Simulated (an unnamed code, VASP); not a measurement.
# HfF4 (C2/c) in two plane-wave programs, part 2 of 3

One calculation is typed for both programs; each brings its own data sets. How far apart do they land? Of the first pair: The structure shown is the start of the unnamed-code relaxation below; VASP solves that cell, so the two are compared at the walk's first step.

VASP 6.6.1 and the unnamed code.

So far: Set-up; the unnamed code: relaxation, LDA.

## (3) VASP: single point, LDA, start cell, pair 1

Level of this step: LDA; plane waves and PAW (Hf_pv, F) (VASP).

The same cell, functional (in two slightly different forms), mesh and smearing now go to VASP, with its own data sets.

Lines of VASP's logs that name or quote its potential files are left out.

INCAR

```
SYSTEM = HfF4
PREC = Accurate
ENCUT = 520
EDIFF = 1E-06
NELM = 120
ISMEAR = -1
SIGMA = 0.01
LREAL = .FALSE.
ALGO = Normal
GGA = PW92
NBANDS = 136
LASPH = .TRUE.
LORBIT = 11
LWAVE = .FALSE.
LCHARG = .FALSE.
ISIF = 2
GGA_COMPAT = .FALSE.
EFERMI = MIDGAP
KPAR = 4
```

POSCAR

```
HfF4
1.0
    5.8388610000     -4.9256250000      0.0000000000
    5.8388610000      4.9256250000      0.0000000000
   -4.5003580000      0.0000000000      6.1626040000
Hf F
6 24
Direct
    0.7858722497      0.2141278359      0.2500000000
    0.2141277503      0.7858723353      0.7500000000
    0.6342417772      0.7768554398      0.3335282456
    0.2231446458      0.3657583083      0.1664717544
    0.3657582227      0.2231447314      0.6664717545
    0.7768553542      0.6342418628      0.8335282455
    0.7419376635      0.6827976400      0.1066432713
    0.3172024457      0.2580624221      0.3933567287
    0.2580623365      0.3172025312      0.8933567287
    0.6827975544      0.7419377491      0.6066432713
    0.5985246755      0.1831397084      0.9246725897
    0.8168603772      0.4014754101      0.5753274103
    0.6066962060      0.3933038795      0.7500000000
    0.3933037940      0.6066962916      0.2500000000
    0.4979234169      0.7393882912      0.7830866627
    0.2606117944      0.5020766687      0.7169133373
    0.5020765831      0.2606118800      0.2169133373
    0.7393882056      0.4979235025      0.2830866627
    0.2763614691      0.9697054451      0.6496046558
    0.0302946405      0.7236386165      0.8503953442
    0.7236385309      0.0302947261      0.3503953442
    0.9697053595      0.2763615547      0.1496046558
    0.5000000000      0.0000000856      0.5000000000
    0.0000000000      0.5000000856      0.0000000000
    0.9368603773      0.8287586484      0.5443058243
    0.1712414372      0.0631397083      0.9556941757
    0.0631396227      0.1712415228      0.4556941757
    0.8287585628      0.9368604629      0.0443058243
    0.1831396228      0.5985247611      0.4246725897
    0.4014753245      0.8168604628      0.0753274103
```

KPOINTS

```
Automatic mesh
0
Gamma
4 4 5
0 0 0
```

Potentials, in the order of the species: Hf_pv and F (LDA family, release 64).

Command:

```
> mpirun -np 4 vasp_std
```

Numbers of over 12 decimals in the logs are rounded to 6 here.

The log of the run:

```text
[banner, memory and clock lines left out]
running    4 mpi-ranks, on    1 nodes
 distrk:  each k-point on    1 cores,    4 groups
 distr:  one band on    1 cores,    1 groups

 POSCAR found type information on POSCAR HfF
 POSCAR found :  2 types and      30 ions
|                                                                             |
|               ----> ADVICE to this user running VASP <----                  |
|                                                                             |
|     You have a (more or less) 'large supercell' and for larger cells it     |
|     might be more efficient to use real-space projection operators.         |
|     Therefore, try LREAL= Auto in the INCAR file.                           |
|     Mind: For very accurate calculation, you might also keep the            |
|     reciprocal projection scheme (i.e. LREAL=.FALSE.).                      |
|                                                                             |

|                                                                             |
|               ----> ADVICE to this user running VASP <----                  |
|                                                                             |
|     You enforced a specific xc type in the INCAR file but a different       |
|     [... a line on the potential file left out ...]
|     I HOPE YOU KNOW WHAT YOU ARE DOING!                                     |
|                                                                             |

 LDA part: xc-table for (Slater(with rela. corr.)+PW92), standard interpolation
 POSCAR, INCAR and KPOINTS ok, starting setup
 FFT: planning ... GRIDC
 FFT: planning ... GRID_SOFT
 FFT: planning ... GRID
 WAVECAR not read
 entering main loop
       N       E                     dE             d eps       ncg     rms          rms(c)
DAV:   1     0.177609258977E+04    0.17761E+04   -0.13644E+05  7376   0.168E+03
DAV:   2    -0.147780458769E+03   -0.19239E+04   -0.18772E+04  8656   0.445E+02
DAV:   3    -0.262739935528E+03   -0.11496E+03   -0.11453E+03  8152   0.105E+02
DAV:   4    -0.264554073445E+03   -0.18141E+01   -0.18104E+01  8656   0.143E+01
DAV:   5    -0.264588471996E+03   -0.34399E-01   -0.34375E-01  8456   0.186E+00    0.136E+02
DAV:   6    -0.238119879559E+03    0.26469E+02   -0.10529E+02  8088   0.352E+01    0.107E+02
DAV:   7    -0.236554942103E+03    0.15649E+01   -0.88906E+00  8424   0.100E+01    0.412E+01
DAV:   8    -0.236607713811E+03   -0.52772E-01   -0.71389E-01  8480   0.251E+00    0.510E+00
DAV:   9    -0.236533875918E+03    0.73838E-01   -0.21319E-01  7984   0.173E+00    0.198E+00
DAV:  10    -0.236535489419E+03   -0.16135E-02   -0.25341E-02  8440   0.473E-01    0.959E-01
DAV:  11    -0.236535386155E+03    0.10326E-03   -0.38946E-03  8248   0.260E-01    0.711E-01
DAV:  12    -0.236535328107E+03    0.58047E-04   -0.39899E-04  8416   0.786E-02    0.339E-01
DAV:  13    -0.236535327474E+03    0.63259E-06   -0.18637E-04  8240   0.580E-02    0.724E-02
DAV:  14    -0.236535319859E+03    0.76155E-05   -0.10967E-04  8312   0.340E-02    0.109E-02
DAV:  15    -0.236535319910E+03   -0.50630E-07   -0.60123E-06  7568   0.865E-03
   1 F= -.23653532E+03 E0= -.23653532E+03  d E =0.000000E+00
```

Parts of OUTCAR (step 3):

```text
ion  position               nearest neighbor table
   1  0.786  0.214  0.250-  17 2.05  18 2.05  27 2.07  28 2.07  21 2.08  22 2.08  11 2.16  12 2.16

  LATTYP: Found a base centered monoclinic cell.
 ALAT       =    11.6777220000
 B/A-ratio  =     0.8435934680
 C/A-ratio  =     0.6534594713
 COS(beta)  =    -0.5897531561

 Subroutine GETGRP returns: Found  4 space group operations
 (whereof  2 operations were pure point group operations)

The static configuration has the point symmetry S_2 .
 The point group associated with its full space group is C_2h.

 Found     27 irreducible k-points:

   k-points           NKPTS =     27   k-points in BZ     NKDIM =     27   number of bands    NBANDS=    136

   dimension x,y,z NGX =    60 NGY =   60 NGZ =   60
   dimension x,y,z NGXF=   120 NGYF=  120 NGZF=  120

   ENCUT  =  520.0 eV  38.22 Ry    6.18 a.u.  14.20 14.20 14.19*2*pi/ulx,y,z

   NELECT =     228.0000    total number of electrons

 k-points in reciprocal lattice and weights: Automatic mesh
   0.00000000  0.00000000  0.00000000       0.013
   0.25000000  0.00000000  0.00000000       0.050
   0.50000000  0.00000000  0.00000000       0.025
   0.25000000  0.25000000  0.00000000       0.025
   0.50000000  0.25000000  0.00000000       0.050
  -0.25000000  0.25000000  0.00000000       0.025
   0.50000000  0.50000000  0.00000000       0.013
   0.00000000  0.00000000  0.20000000       0.025
   0.25000000  0.00000000  0.20000000       0.050
[...]
-0.25000000  0.50000000  0.40000000       0.050
  -0.25000000 -0.25000000  0.40000000       0.025

 average (electrostatic) potential at core
       1 -41.8856       2 -41.8857       3 -41.8504       4 -41.8504       5 -41.8503
       6 -41.8503       7 -77.7694       8 -77.7694       9 -77.7694      10 -77.7694
      11 -77.4935      12 -77.4935      13 -77.5684      14 -77.5684      15 -77.8279
      16 -77.8279      17 -77.8279      18 -77.8279      19 -77.6260      20 -77.6260
      21 -77.6260      22 -77.6260      23 -78.0690      24 -78.0690      25 -77.7256
      26 -77.7256      27 -77.7256      28 -77.7256      29 -77.4935      30 -77.4935

 E-fermi :   1.3282

 k-point     1 :       0.0000    0.0000    0.0000
  band No.  band energies     occupation
    ...
    110      -1.6379      2.00000
    111      -1.6010      2.00000
    112      -1.5890      2.00000
    113      -1.5653      2.00000
    114      -1.4242      2.00000
    115       3.9674      0.00000
    116       5.1903      0.00000
    117       5.3249      0.00000
    118       5.3653      0.00000
    119       5.4496      0.00000
    ...

 k-point     2 :       0.2500    0.0000    0.0000
  band No.  band energies     occupation
    ...
    110      -1.6156      2.00000
    111      -1.5999      2.00000
    112      -1.5806      2.00000
    113      -1.5321      2.00000
    114      -1.4026      2.00000
    115       4.1384      0.00000
    116       5.0785      0.00000
    117       5.1921      0.00000
    118       5.3242      0.00000
    119       5.4638      0.00000
    ...

 k-point     3 :       0.5000    0.0000    0.0000
  band No.  band energies     occupation
    ...
    110      -1.6194      2.00000
    111      -1.5881      2.00000
    112      -1.5858      2.00000
    113      -1.5166      2.00000
    114      -1.3709      2.00000
    115       4.4654      0.00000
    116       4.7634      0.00000
    117       5.1285      0.00000
    118       5.2608      0.00000
    119       5.4775      0.00000
    ...

  Total      -13.0498493    -13.4343073    -12.0387280      0.0000000      0.0000000      1.1144681
  in kB      -58.9837447    -60.7214483    -54.4135982      0.0000000      0.0000000      5.0372615
  external PRESSURE =     -58.0395971 kB  Pullay stress =       0.0000000 kB

  energy-cutoff  :      520.00
  volume of cell :      354.47
      direct lattice vectors                 reciprocal lattice vectors
     5.838861000 -4.925625000  0.000000000     0.085633140 -0.101509961  0.062535218
     5.838861000  4.925625000  0.000000000     0.085633140  0.101509961  0.062535218
    -4.500358000  0.000000000  6.162604000     0.000000000  0.000000000  0.162269067

 POSITION                                       TOTAL-FORCE (eV/Angst)
 -----------------------------------------------------------------------------------
      4.71377     -2.81620      1.54065         0.000000      0.071387      0.000000
      2.46359      2.81620      4.62195        -0.000000     -0.071387      0.000000
      6.73820      0.70246      2.05540        -0.000479     -0.044233     -0.008329
      2.68934      0.70246      1.02590         0.000479     -0.044233      0.008329
      0.43916     -0.70246      4.10720         0.000479      0.044233      0.008329
      4.48802     -0.70246      5.13670        -0.000479      0.044233     -0.008329
      7.83890     -0.29130      0.65720        -0.010471      0.090200     -0.031336
      1.58865     -0.29130      2.42410         0.010471      0.090200      0.031336
     -0.66153      0.29130      5.50540         0.010471     -0.090200      0.031336
      5.58872      0.29130      3.73850        -0.010471     -0.090200     -0.031336
      0.40267     -2.04603      5.69839        -0.022114      0.098487      0.040261
      4.52451     -2.04603      3.54552         0.022114      0.098487     -0.040261
      2.46359     -1.05109      4.62195         0.000000      0.111409      0.000000
      4.71377      1.05109      1.54065        -0.000000     -0.111409      0.000000
      3.70032      1.18937      4.82585        -0.067652     -0.037215      0.013243
      1.22687      1.18937      4.41805         0.067652     -0.037215     -0.013243
      3.47704     -1.18936      1.33675         0.067652      0.037215     -0.013243
      5.95050     -1.18936      1.74455        -0.067652      0.037215      0.013243
      4.35216      3.41515      4.00326         0.000981      0.026561      0.112211
      0.57503      3.41515      5.24065        -0.000981      0.026561     -0.112211
      2.82521     -3.41515      2.15935        -0.000981     -0.026561     -0.112211
      6.60234     -3.41515      0.92195         0.000981     -0.026561      0.112211
      0.66925     -2.46281      3.08130        -0.000000     -0.000000      0.000000
      2.91943      2.46281      0.00000        -0.000000     -0.000000      0.000000
      7.85963     -0.53247      3.35434        -0.098103     -0.062654      0.001365
     -2.93245     -0.53247      5.88956         0.098103     -0.062654     -0.001365
     -0.68227      0.53247      2.80826         0.098103      0.062654     -0.001365
     10.10981      0.53247      0.27304        -0.098103      0.062654      0.001365
      2.65285      2.04603      2.61709        -0.022114     -0.098487      0.040261
      6.77469      2.04603      0.46421         0.022114     -0.098487     -0.040261
 -----------------------------------------------------------------------------------
    total drift:                               -0.016234     -0.008992     -0.000971

  FREE ENERGIE OF THE ION-ELECTRON SYSTEM (eV)
  ---------------------------------------------------
  free  energy   TOTEN  =      -236.5353199096 eV

  energy  without entropy=     -236.5353199096  energy(sigma->0) =     -236.53531991

 total charge
# of ion       s       p       d       tot
------------------------------------------
    1        0.279   6.603   1.350   8.232
    2        0.279   6.603   1.350   8.232
    3        0.282   6.616   1.367   8.265
    4        0.282   6.616   1.367   8.265
    5        0.282   6.616   1.367   8.265
    6        0.282   6.616   1.367   8.265
    7        1.731   4.398   0.000   6.129
    8        1.731   4.398   0.000   6.129
    9        1.731   4.398   0.000   6.129
   10        1.731   4.398   0.000   6.129
   11        1.727   4.374   0.000   6.102
   12        1.727   4.374   0.000   6.102
   13        1.727   4.373   0.000   6.101
   14        1.727   4.373   0.000   6.101
   15        1.730   4.396   0.000   6.127
   16        1.730   4.396   0.000   6.127
   17        1.730   4.396   0.000   6.127
   18        1.730   4.396   0.000   6.127
   19        1.729   4.385   0.000   6.114
   20        1.729   4.385   0.000   6.114
   21        1.729   4.385   0.000   6.114
   22        1.729   4.385   0.000   6.114
   23        1.729   4.394   0.000   6.123
   24        1.729   4.394   0.000   6.123
   25        1.728   4.379   0.000   6.108
   26        1.728   4.379   0.000   6.108
   27        1.728   4.379   0.000   6.108
   28        1.728   4.379   0.000   6.108
   29        1.727   4.374   0.000   6.102
   30        1.727   4.374   0.000   6.102
--------------------------------------------------
tot         43.182 144.937   8.166 196.286

[... 3 further parts left out ...]
```

Harder data sets than Hf_pv exist (the GW ones), and pressures, volumes and forces can shift noticeably with them.

## (4) Differences

Known differences besides the potentials themselves: the data sets hold 324 valence electrons in the unnamed code (on its default PAW (the set named soft_2) files) and 228 in VASP; the cutoff is 420 eV in the unnamed code and 520 eV in VASP; VASP's log shows a relativistic correction to its local exchange, the unnamed code's none. Total energies have different zeros and are not compared.

Forces on 7 of the 30 atoms, those with the largest forces and the largest differences (eV/Å; atoms numbered as in POSCAR):

| atom | unnamed code x, y, z | VASP x, y, z |
| --- | --- | --- |
| F19 | 0.006, 0.013, 0.054 | 0.001, 0.027, 0.112 |
| F21 | -0.006, -0.013, -0.054 | -0.001, -0.027, -0.112 |
| F22 | 0.006, -0.013, 0.054 | 0.001, -0.027, 0.112 |
| F25 | -0.052, -0.023, -0.010 | -0.098, -0.063, 0.001 |
| F26 | 0.052, -0.023, 0.010 | 0.098, -0.063, -0.001 |
| F27 | 0.052, 0.023, 0.010 | 0.098, 0.063, -0.001 |
| F28 | -0.052, 0.023, -0.010 | -0.098, 0.063, 0.001 |

The forces differ by 29 meV/Å r.m.s., which is 53.8 % of the r.m.s. force of 0.054 eV/Å (both taken over all components).

## (5) the unnamed code: relaxation, LDA

This run makes the geometry at which the two programs are then compared. The cell compared in this pair holds 347.91 Å³, against 354.47 Å³ for the pair before.

The structure compared here is the end of the unnamed-code relaxation.

This is the run of step 2 again, met here at its other cell.

[end of part 2 of 3]

[Lines on the potential files, build, host, timing and source positions are cut from VASP's logs without a mark.]

[Logs are printed without paths, hosts, clocks, repeated set-up lines and the standing remarks that a program may print on its own settings, such as how far it seeks lower states.]

[Hosts, paths, dates, database ids (printed as entryN), source tags and the programs' standing remarks are cut or masked in the printed files.]

[VASP runs that did not converge can be left out without a line of their own.]
